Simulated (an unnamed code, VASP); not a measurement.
# Ge3N4 in two plane-wave programs

Aim: how closely do two programs agree when they are given the same cell, functional and k mesh?

Method: plane waves, with VASP 6.6.1 beside it; single point at LDA, in the unnamed code.

## (1) Set-up

Symmetry: I-43d, No. 220, cubic system. Conventional cell: a = 6.865 Å, b = 6.865 Å, c = 6.865 Å, α = 90.00°, β = 90.00°, γ = 90.00°. Ge has 4 N at 1.86 Å nearest. N has 3 Ge at 1.86 Å nearest. Farther neighbours and most contacts between anions are not listed.

As a file:

```xyz
14
Lattice="-3.4326 3.4326 3.4326 3.4326 -3.4326 3.4326 3.4326 3.4326 -3.4326" Properties=species:S:1:pos:R:3 pbc="T T T"
Ge    3.4326    1.7163    0.8581
Ge    3.4326   -1.7163    2.5744
Ge    1.7163    0.8582    3.4326
Ge    0.8582    3.4326    1.7163
Ge   -1.7163    2.5744    3.4326
Ge    2.5744    3.4326   -1.7163
N    -0.1895    3.2431    0.1895
N     4.9594   -1.5268    1.5268
N     0.1895    0.1895    0.1895
N    -1.5268    1.5268    4.9594
N     3.2431    0.1895   -0.1895
N     1.5268    4.9594   -1.5268
N     0.1895   -0.1895    3.2431
N     1.9058    1.9058    1.9058
```

## (2) the unnamed code: single point, LDA

The unnamed code runs on its default PAW (the set named soft_2) files.

With cell and atoms fixed, the geometry can't cause a difference; cores, projectors, grids and the points listed under the comparison can.

The input, input.yaml:

```yaml
crystal:
  lattice:
    - [-3.4326, 3.4326, 3.4326]
    - [3.4326, -3.4326, 3.4326]
    - [3.4326, 3.4326, -3.4326]
  atoms:
    - { symbol: Ge, position: [0.375, 0.625, 0.75] }
    - { symbol: Ge, position: [0.125, 0.875, 0.25] }
    - { symbol: Ge, position: [0.625, 0.75, 0.375] }
    - { symbol: Ge, position: [0.75, 0.375, 0.625] }
    - { symbol: Ge, position: [0.875, 0.25, 0.125] }
    - { symbol: Ge, position: [0.25, 0.125, 0.875] }
    - { symbol: "N", position: [0.5, 0.0, 0.4448] }
    - { symbol: "N", position: [0.0, 0.9448, 0.5] }
    - { symbol: "N", position: [0.0552, 0.0552, 0.0552] }
    - { symbol: "N", position: [0.9448, 0.5, 0.0] }
    - { symbol: "N", position: [0.0, 0.4448, 0.5] }
    - { symbol: "N", position: [0.5, 0.0, 0.9448] }
    - { symbol: "N", position: [0.4448, 0.5, 0.0] }
    - { symbol: "N", position: [0.5552, 0.5552, 0.5552] }
hamiltonian:
  xc: lda
  pseudopotentials: { kind: paw }
kpoints:
  mp_grid: { grid: [4, 4, 4] }
scf:
  occupations: { method: gaussian, width: 0.01 }
  n_extra_bands: 7
output:
  forces: true
  stress: true
  eigenvalues: true
```

Launch:

```
$ dft run input.yaml --threads 4 --pin off --max-ram 9216MiB --backend cpu --events-out ev --progress --plain --runs-dir out
```

Numbers of over 12 decimals in the logs are rounded to 6 here.

The log of the run:

```text
scf.n_extra_bands = 7 over 62 filled bands (N_el = 124.0): the run solves 69 bands
Engine: dft, aarch64-unknown-linux-gnu
Pseudopotentials: kind: paw
Pseudopotential: Ge, paw, valence charge 14, recommended cutoff 420 eV (normal), Ge.paw
Pseudopotential: N, paw, valence charge 5, recommended cutoff 420 eV (normal), N.paw
Functional definition: SPW92
  exchange = slater_x
  correlation = pw_c
Crystal: 14 atoms, lattice volume = 161.782 Å³
Basis set: ecut = 420 eV, 3103 PW (Γ)
Bands: 69, of which v1, the nominal top of the filled ones, is band 62 counted from 1 (61 counted from 0)
Symmetry: 24 space group operations
Space group: I-43d (ITA 220), of the structure as read, at distance tolerance 5.4e-5 Å
k-points: 8 of 64 (time reversal used)
Non-local potential: Ge, projectors of the file, l = 0: 2, l = 1: 2, l = 2: 3, l = 3: 1
Non-local potential: N, projectors of the file, l = 0: 2, l = 1: 2, l = 2: 1
PAW form: soft (Blöchl's): semilocal exchange-correlation on the pseudo side does not see the compensation charge
PAW frozen core: Ge, regenerated for the run's functional, and the local potential with it (the file was generated under x = pbe(κ = 0.804, μ = 0.219515), c = pbe(β = 0.066725))
PAW frozen core: N, regenerated for the run's functional, and the local potential with it (the file was generated under x = pbe(κ = 0.804, μ = 0.219515), c = pbe(β = 0.066725))
PAW one-centre angular grid: Ge, 590 points (default); XC on 64 Gauss nodes
PAW one-centre angular grid: N, 110 points (default); XC on 64 Gauss nodes
Initial density: superposition of atomic densities (neutral atoms: chi_scale 0, normalization atom), corrected by the library's trained network
Initial wavefunctions: pseudopotential atomic-orbital guess
Functional: x = slater, c = lda
SCF iter   1: F=—  HF=-28286.923211 eV  |F-HF|=—  |Δ(HF+E_count)|=         —  Δρ=1.16e-2  dr2=2.21e-1  ethr=1.77e-3  ⟨swp⟩=6.1  Hψ=2214  notcnv=0
preconditioner: auto → Resta (q_TF=auto, 2.610 Å⁻¹)  ε∞=3.7  [insulator: Δε(μ)=1.527 eV  Ē_g=19.916 eV  σ=0.010 eV  W_gap=1.00  n_scr=54 (ndim 8)  ℏωp=32.5 eV  f_vac=0.001  D(μ)=0.00/eV (n_scr^D=0)  ε∞_Penn≈3.7]
SCF iter   2: F=—  HF=-28286.857065 eV  |F-HF|=—  |Δ(HF+E_count)|=   6.61e-2  Δρ=3.17e-3  dr2=8.55e-3  ethr=1.78e-4  ⟨swp⟩=2.0  Hψ=871  notcnv=0  defer=18
SCF iter   3: F=—  HF=-28286.854172 eV  |F-HF|=—  |Δ(HF+E_count)|=   2.89e-3  Δρ=1.42e-3  dr2=1.79e-3  ethr=6.89e-6  ⟨swp⟩=3.0  Hψ=926  notcnv=0  defer=18
SCF iter   4: F=—  HF=-28286.853593 eV  |F-HF|=—  |Δ(HF+E_count)|=   5.79e-4  Δρ=2.13e-4  dr2=4.36e-5  ethr=1.45e-6  ⟨swp⟩=2.1  Hψ=838  notcnv=0  defer=18
SCF iter   5: F=—  HF=-28286.853556 eV  |F-HF|=—  |Δ(HF+E_count)|=   3.65e-5  Δρ=7.12e-5  dr2=4.98e-6  ethr=3.52e-8  ⟨swp⟩=2.0  Hψ=1030  notcnv=0  defer=18
SCF iter   6: F=—  HF=-28286.853558 eV  |F-HF|=—  |Δ(HF+E_count)|=   1.49e-6  Δρ=1.62e-5  dr2=3.16e-7  ethr=4.01e-9  ⟨swp⟩=3.0  Hψ=1079  notcnv=0  defer=18
SCF iter   7: F=-28286.853558 eV  HF=-28286.853558 eV  |F-HF|=1.96e-10  |Δ(HF+E_count)|=   8.17e-8  Δρ=1.80e-6  dr2=5.24e-9  ethr=8.06e-11  ⟨swp⟩=9.0  Hψ=2074  notcnv=0
SCF 1 converged in 7 iterations: F = -28286.853558 eV  dr2 = 5.24e-9
  greatest PAW one-centre occupation: 0.999 electrons in one spin orbital (limit 2), on the Ge atom at site 1 (counted from 0), in its partial waves of l = 2
SCF converged after 7 iterations
Free energy (F): -28286.853558 eV
Harris-Foulkes:  -28286.853558 eV  (|F-HF|=1.96e-10)
Internal energy: -28286.853558 eV  (E = F + TS)
E sigma→0 (E₀):  -28286.853558 eV
Fermi energy:    10.478574 eV
--- Per-component energies (eV) ---
  E_band       = -715.481914
  E_kinetic    = 1716.940700
  E_local      = -15130.721698  (includes V_loc(G=0)·N_el)
  E_nonlocal   = 2935.412773
  E_hartree    = 6433.520631
  E_xc         = -920.569409
  E_vxc        = -992.002459  (∫ρ·V_xc dr)
  E_paw        = -12622.590691  (= ΣΔE_a)
  E_vpaw       = -2112.160704  (= ΣTr[D̂ρ^β])
  E_aug_tail   = 0.001633  (compensation charges beyond the density's cutoff)
  E_ewald      = -10710.937807
  E_core_change = 12.090310  (= ΣΔE_core)
  E_smearing   = -0.000000  (= −TS)
  E_closure    = -0.000000  (closes the sum)
  Σ components = -28286.853558   (vs F -28286.853558, Δ=0.00e0)
--- Forces (eV/Å), atoms counted from 1 ---
  atom   1  Ge    -0.00000000     0.00000000     0.00000000
  atom   2  Ge     0.00000000     0.00000000     0.00000000
  atom   3  Ge    -0.00000000     0.00000000    -0.00000000
  atom   4  Ge    -0.00000000    -0.00000000    -0.00000000
  atom   5  Ge     0.00000000     0.00000000     0.00000000
  atom   6  Ge    -0.00000000    -0.00000000    -0.00000000
  atom   7  N     -0.04500381    -0.04500381     0.04500381
  atom   8  N     -0.04500381     0.04500381    -0.04500381
  atom   9  N      0.04500381     0.04500381     0.04500381
  atom  10  N      0.04500381    -0.04500381    -0.04500381
  atom  11  N     -0.04500381     0.04500381    -0.04500381
  atom  12  N     -0.04500381    -0.04500381     0.04500381
  atom  13  N      0.04500381    -0.04500381    -0.04500381
  atom  14  N      0.04500381     0.04500381     0.04500381
  max |Σ_I F_I| component: 6.25e-17 eV/Å
--- Stress (GPa, compression-positive) ---
       -9.418788      -0.000000       0.000000
       -0.000000      -9.418788       0.000000
        0.000000       0.000000      -9.418788
  P = ⅓ Tr σ = -9.4188 GPa (-94.188 kbar)
--- Band table (eV; the first three rows and the last of 8) ---
  k-point 0: bands = [... 58 lower, 9.5987, 9.5987, 9.5987, 9.6418, 11.2864, 12.5676, 12.5676, 12.5676, ... 3 higher]
  k-point 1: bands = [... 58 lower, 8.7956, 9.2647, 9.6204, 9.6396, 12.4127, 12.7810, 12.9198, 13.3050, ... 3 higher]
  k-point 2: bands = [... 58 lower, 8.6502, 8.6502, 9.6706, 9.6706, 13.3199, 13.3199, 13.9842, 13.9842, ... 3 higher]
  k-point 7: bands = [... 58 lower, 8.1610, 8.1610, 8.5160, 8.5160, 14.6535, 14.6535, 14.6535, 14.6535, ... 3 higher]
```

It took 4.4 s on 4 threads of Arm Neoverse N1, shared host; peak memory 0.47 GiB; 15 s of CPU time.

In the SCF lines HF is the Harris–Foulkes energy and dr2 the Hartree energy of the density residual, in eV; the loop may stop once dr2 is under the threshold and the program's other checks hold. Hψ counts applications of the Hamiltonian.

The run ends at a pressure of -9.42 GPa, with forces up to 0.078 eV/Å.

## (3) VASP: single point, LDA

The same cell, functional (in two slightly different forms), mesh and smearing now go to VASP, with its own data sets and cutoff.

Lines of VASP's logs that name or quote its potential files are left out.

The input, INCAR:

```
SYSTEM = Ge3N4
PREC = Accurate
ENCUT = 520
EDIFF = 1E-07
NELM = 100
ISMEAR = 0
SIGMA = 0.01
LREAL = .FALSE.
ALGO = Normal
GGA = CA
NBANDS = 76
LORBIT = 11
LWAVE = .FALSE.
LCHARG = .FALSE.
KPAR = 4
```

The input, POSCAR:

```
Ge3N4
1.0
   -3.4326000000      3.4326000000      3.4326000000
    3.4326000000     -3.4326000000      3.4326000000
    3.4326000000      3.4326000000     -3.4326000000
Ge N
6 8
Direct
    0.3750000000      0.6250000000      0.7500000000
    0.1250000000      0.8750000000      0.2500000000
    0.6250000000      0.7500000000      0.3750000000
    0.7500000000      0.3750000000      0.6250000000
    0.8750000000      0.2500000000      0.1250000000
    0.2500000000      0.1250000000      0.8750000000
    0.5000000000      0.0000000000      0.4448000000
    0.0000000000      0.9448000000      0.5000000000
    0.0552000000      0.0552000000      0.0552000000
    0.9448000000      0.5000000000      0.0000000000
    0.0000000000      0.4448000000      0.5000000000
    0.5000000000      0.0000000000      0.9448000000
    0.4448000000      0.5000000000      0.0000000000
    0.5552000000      0.5552000000      0.5552000000
```

The input, KPOINTS:

```
Automatic mesh
0
Gamma
4 4 4
0 0 0
```

The projector-augmented-wave data sets are Ge_d and N (PBE family, release 64).

Launch:

```
$ mpirun -np 4 vasp_std
```

The log of the run:

```text
[banner, memory and clock lines left out]
running    4 mpi-ranks, on    1 nodes
 distrk:  each k-point on    1 cores,    4 groups
 distr:  one band on    1 cores,    1 groups

 POSCAR found type information on POSCAR GeN
 POSCAR found :  2 types and      14 ions
|                                                                             |
|               ----> ADVICE to this user running VASP <----                  |
|                                                                             |
|     You enforced a specific xc type in the INCAR file but a different       |
|     [... a line on the potential file left out ...]
|     I HOPE YOU KNOW WHAT YOU ARE DOING!                                     |
|                                                                             |

 LDA part: xc-table for (Slater(with rela. corr.)+CA(PZ))
 , standard interpolation
 POSCAR, INCAR and KPOINTS ok, starting setup
 FFT: planning ... GRIDC
 FFT: planning ... GRID_SOFT
 FFT: planning ... GRID
 WAVECAR not read
 entering main loop
       N       E                     dE             d eps       ncg     rms          rms(c)
DAV:   1     0.189005715577E+04    0.18901E+04   -0.51073E+04  1628   0.433E+03
DAV:   2     0.359161445765E+03   -0.15309E+04   -0.14455E+04  1224   0.120E+03
DAV:   3    -0.700401825631E+02   -0.42920E+03   -0.41051E+03  1288   0.307E+02
DAV:   4    -0.118372528221E+03   -0.48332E+02   -0.47394E+02  1416   0.116E+02
DAV:   5    -0.120624990268E+03   -0.22525E+01   -0.22305E+01  1488   0.247E+01    0.219E+01
DAV:   6    -0.106043066657E+03    0.14582E+02   -0.49121E+01  1828   0.509E+01    0.778E+00
DAV:   7    -0.106105650191E+03   -0.62584E-01   -0.51915E+00  1416   0.871E+00    0.496E+00
DAV:   8    -0.105938245298E+03    0.16740E+00   -0.65192E-01  1712   0.698E+00    0.969E-01
DAV:   9    -0.105907491175E+03    0.30754E-01   -0.15505E-01  1728   0.321E+00    0.299E-01
DAV:  10    -0.105908461169E+03   -0.96999E-03   -0.12217E-02  1568   0.725E-01    0.108E-01
DAV:  11    -0.105908499816E+03   -0.38647E-04   -0.90103E-04  1464   0.244E-01    0.285E-02
DAV:  12    -0.105908496969E+03    0.28463E-05   -0.37462E-05  1776   0.700E-02    0.173E-02
DAV:  13    -0.105908494560E+03    0.24094E-05   -0.18000E-05  1768   0.339E-02    0.313E-03
DAV:  14    -0.105908494692E+03   -0.13239E-06   -0.26794E-06  1416   0.130E-02    0.147E-03
DAV:  15    -0.105908494703E+03   -0.11041E-07   -0.81765E-08   840   0.307E-03
   1 F= -.10590849E+03 E0= -.10590849E+03  d E =-.150565E-83
```

Parts of OUTCAR (step 3):

```text
ion  position               nearest neighbor table
   1  0.375  0.625  0.750-  11 1.86  12 1.86  13 1.86  14 1.86
   2  0.125  0.875  0.250-   7 1.86  10 1.86   9 1.86   8 1.86
   3  0.625  0.750  0.375-   7 1.86   8 1.86  13 1.86  14 1.86
   4  0.750  0.375  0.625-   7 1.86  10 1.86  14 1.86  11 1.86
   5  0.875  0.250  0.125-   9 1.86  11 1.86  12 1.86  10 1.86
   6  0.250  0.125  0.875-   8 1.86  12 1.86  13 1.86   9 1.86
   7  0.500  0.000  0.445-   2 1.86   3 1.86   4 1.86
   8  0.000  0.945  0.500-   3 1.86   6 1.86   2 1.86
   9  0.055  0.055  0.055-   5 1.86   2 1.86   6 1.86
  10  0.945  0.500  0.000-   2 1.86   4 1.86   5 1.86
  11  0.000  0.445  0.500-   1 1.86   5 1.86   4 1.86
  12  0.500  0.000  0.945-   1 1.86   5 1.86   6 1.86
  13  0.445  0.500  0.000-   3 1.86   6 1.86   1 1.86
  14  0.555  0.555  0.555-   4 1.86   3 1.86   1 1.86

  LATTYP: Found a body centered cubic cell.
 ALAT       =     6.8652000000

 Subroutine GETGRP returns: Found 24 space group operations
 (whereof  3 operations were pure point group operations)

The static configuration has the point symmetry C_3 .
 The point group associated with its full space group is T_d .

 Found      8 irreducible k-points:

   k-points           NKPTS =      8   k-points in BZ     NKDIM =      8   number of bands    NBANDS=     76

   dimension x,y,z NGX =    48 NGY =   48 NGZ =   48
   dimension x,y,z NGXF=    96 NGYF=   96 NGZF=   96

   ENCUT  =  520.0 eV  38.22 Ry    6.18 a.u.  11.05 11.05 11.05*2*pi/ulx,y,z

   NELECT =     124.0000    total number of electrons

 k-points in reciprocal lattice and weights: Automatic mesh
   0.00000000  0.00000000  0.00000000       0.016
   0.25000000  0.00000000  0.00000000       0.188
   0.50000000  0.00000000  0.00000000       0.094
   0.25000000  0.25000000  0.00000000       0.375
   0.25000000  0.25000000  0.25000000       0.031
  -0.25000000  0.25000000  0.25000000       0.094
   0.50000000  0.50000000  0.25000000       0.188
   0.50000000  0.50000000  0.50000000       0.016

 average (electrostatic) potential at core
       1 -72.8106       2 -72.8106       3 -72.8106       4 -72.8106       5 -72.8106
       6 -72.8106       7 -62.0339       8 -62.0339       9 -62.0339      10 -62.0339
      11 -62.0339      12 -62.0339      13 -62.0339      14 -62.0339

 E-fermi :   5.7680

 k-point     1 :       0.0000    0.0000    0.0000
  band No.  band energies     occupation
    ...
     58       3.9876      2.00000
     59       5.5599      2.00000
     60       5.5599      2.00000
     61       5.5599      2.00000
     62       5.6033      2.00000
     63       7.2669      0.00000
     64       8.5379      0.00000
     65       8.5379      0.00000
     66       8.5379      0.00000
     67       9.7161      0.00000
    ...

 k-point     2 :       0.2500    0.0000    0.0000
  band No.  band energies     occupation
    ...
     58       4.1145      2.00000
     59       4.7567      2.00000
     60       5.2245      2.00000
     61       5.5813      2.00000
     62       5.6008      2.00000
     63       8.3878      0.00000
     64       8.7491      0.00000
     65       8.8894      0.00000
     66       9.2735      0.00000
     67       9.7394      0.00000
    ...

 k-point     3 :       0.5000    0.0000    0.0000
  band No.  band energies     occupation
    ...
     58       3.8488      2.00000
     59       4.6087      2.00000
     60       4.6087      2.00000
     61       5.6315      2.00000
     62       5.6315      2.00000
     63       9.2918      0.00000
     64       9.2918      0.00000
     65       9.9505      0.00000
     66       9.9505      0.00000
     67      10.8792      0.00000
    ...

  Total       -8.7858744     -8.7858744     -8.7858744      0.0000000     -0.0000000     -0.0000000
  in kB      -87.0093624    -87.0093624    -87.0093624      0.0000000     -0.0000000     -0.0000000
  external PRESSURE =     -87.0093624 kB  Pullay stress =       0.0000000 kB

  energy-cutoff  :      520.00
  volume of cell :      161.78
      direct lattice vectors                 reciprocal lattice vectors
    -3.432600000  3.432600000  3.432600000     0.000000000  0.145662180  0.145662180
     3.432600000 -3.432600000  3.432600000     0.145662180  0.000000000  0.145662180
     3.432600000  3.432600000 -3.432600000     0.145662180  0.145662180  0.000000000

 POSITION                                       TOTAL-FORCE (eV/Angst)
 -----------------------------------------------------------------------------------
      3.43260      1.71630      0.85815         0.000000      0.000000     -0.000000
      3.43260     -1.71630      2.57445         0.000000      0.000000     -0.000000
      1.71630      0.85815      3.43260         0.000000      0.000000     -0.000000
      0.85815      3.43260      1.71630         0.000000      0.000000     -0.000000
     -1.71630      2.57445      3.43260         0.000000      0.000000     -0.000000
      2.57445      3.43260     -1.71630         0.000000      0.000000     -0.000000
     -0.18948      3.24312      0.18948        -0.040076     -0.040076      0.040076
      4.95942     -1.52682      1.52682        -0.040076      0.040076     -0.040076
      0.18948      0.18948      0.18948         0.040076      0.040076      0.040076
     -1.52682      1.52682      4.95942         0.040076     -0.040076     -0.040076
      3.24312      0.18948     -0.18948        -0.040076      0.040076     -0.040076
      1.52682      4.95942     -1.52682        -0.040076     -0.040076      0.040076
      0.18948     -0.18948      3.24312         0.040076     -0.040076     -0.040076
      1.90578      1.90578      1.90578         0.040076      0.040076      0.040076
 -----------------------------------------------------------------------------------
    total drift:                               -0.000002     -0.000002     -0.000003

  FREE ENERGIE OF THE ION-ELECTRON SYSTEM (eV)
  ---------------------------------------------------
  free  energy   TOTEN  =      -105.9084947034 eV

  energy  without entropy=     -105.9084947034  energy(sigma->0) =     -105.90849470

 total charge
# of ion       s       p       d       tot
------------------------------------------
    1        0.997   1.314  10.333  12.644
    2        0.997   1.314  10.333  12.644
    3        0.997   1.314  10.333  12.644
    4        0.997   1.314  10.333  12.644
    5        0.997   1.314  10.333  12.644
    6        0.997   1.314  10.333  12.644
    7        1.202   2.556   0.000   3.758
    8        1.202   2.556   0.000   3.758
    9        1.202   2.556   0.000   3.758
   10        1.202   2.556   0.000   3.758
   11        1.202   2.556   0.000   3.758
   12        1.202   2.556   0.000   3.758
   13        1.202   2.556   0.000   3.758
   14        1.202   2.556   0.000   3.758
--------------------------------------------------
tot         15.600  28.335  61.996 105.931

[... 3 further parts left out ...]
```

The run ends at a pressure of -8.70 GPa, with forces up to 0.069 eV/Å.

## (4) Differences

Known differences besides the potentials themselves: the two LDA forms differ slightly; the cutoff is 420 eV in the unnamed code and 520 eV in VASP; the unnamed code makes its cores anew for this functional, VASP keeps those of its PBE data sets; VASP's log shows a relativistic correction to its local exchange, the unnamed code's none. Total energies have different zeros and are not compared.

Compared:

| quantity | unnamed code | VASP | difference |
| --- | --- | --- | --- |
| pressure (GPa) | -9.42 | -8.70 | -0.72 |
| pressure without the unnamed code's Pulay correction (GPa) | -10.07 | -8.70 | -1.37 |
| gap on the k mesh (eV) | 1.616 | 1.635 | -0.020 |

Forces on 7 of the 14 atoms, those with the largest forces and the largest differences (eV/Å; atoms numbered as in POSCAR):

| atom | unnamed code x, y, z | VASP x, y, z |
| --- | --- | --- |
| N7 | -0.045, -0.045, 0.045 | -0.040, -0.040, 0.040 |
| N9 | 0.045, 0.045, 0.045 | 0.040, 0.040, 0.040 |
| N10 | 0.045, -0.045, -0.045 | 0.040, -0.040, -0.040 |
| N11 | -0.045, 0.045, -0.045 | -0.040, 0.040, -0.040 |
| N12 | -0.045, -0.045, 0.045 | -0.040, -0.040, 0.040 |
| N13 | 0.045, -0.045, -0.045 | 0.040, -0.040, -0.040 |
| N14 | 0.045, 0.045, 0.045 | 0.040, 0.040, 0.040 |

The forces differ by 3.7 meV/Å r.m.s., which is 12.3 % of the r.m.s. force of 0.03 eV/Å (both taken over all components). A gap on the mesh is an upper bound, since the band edges may lie between its points. The unnamed code's pressure holds a Pulay correction of 0.65 GPa; VASP's holds none.

## (5) Results

| Property | Result |
| --- | --- |
| r.m.s. force difference (single point, LDA) | 3.7 meV/Å |
| difference in pressure (single point, LDA) | -0.72 GPa |

The difference in pressure is -0.72 GPa (single point, LDA), within the 1 GPa picked in this series as the mark of a large difference. Such differences can come from data sets, numerical settings and the points named under the comparisons, not from the functional's error against experiment.

[Lines on the potential files, build, host, timing and source positions are cut from VASP's logs without a mark.]

[Logs are printed without paths, hosts, clocks, repeated set-up lines and the standing remarks that a program may print on its own settings, such as how far it seeks lower states.]

[Hosts, paths, dates, database ids (printed as entryN), source tags and the programs' standing remarks are cut or masked in the printed files.]
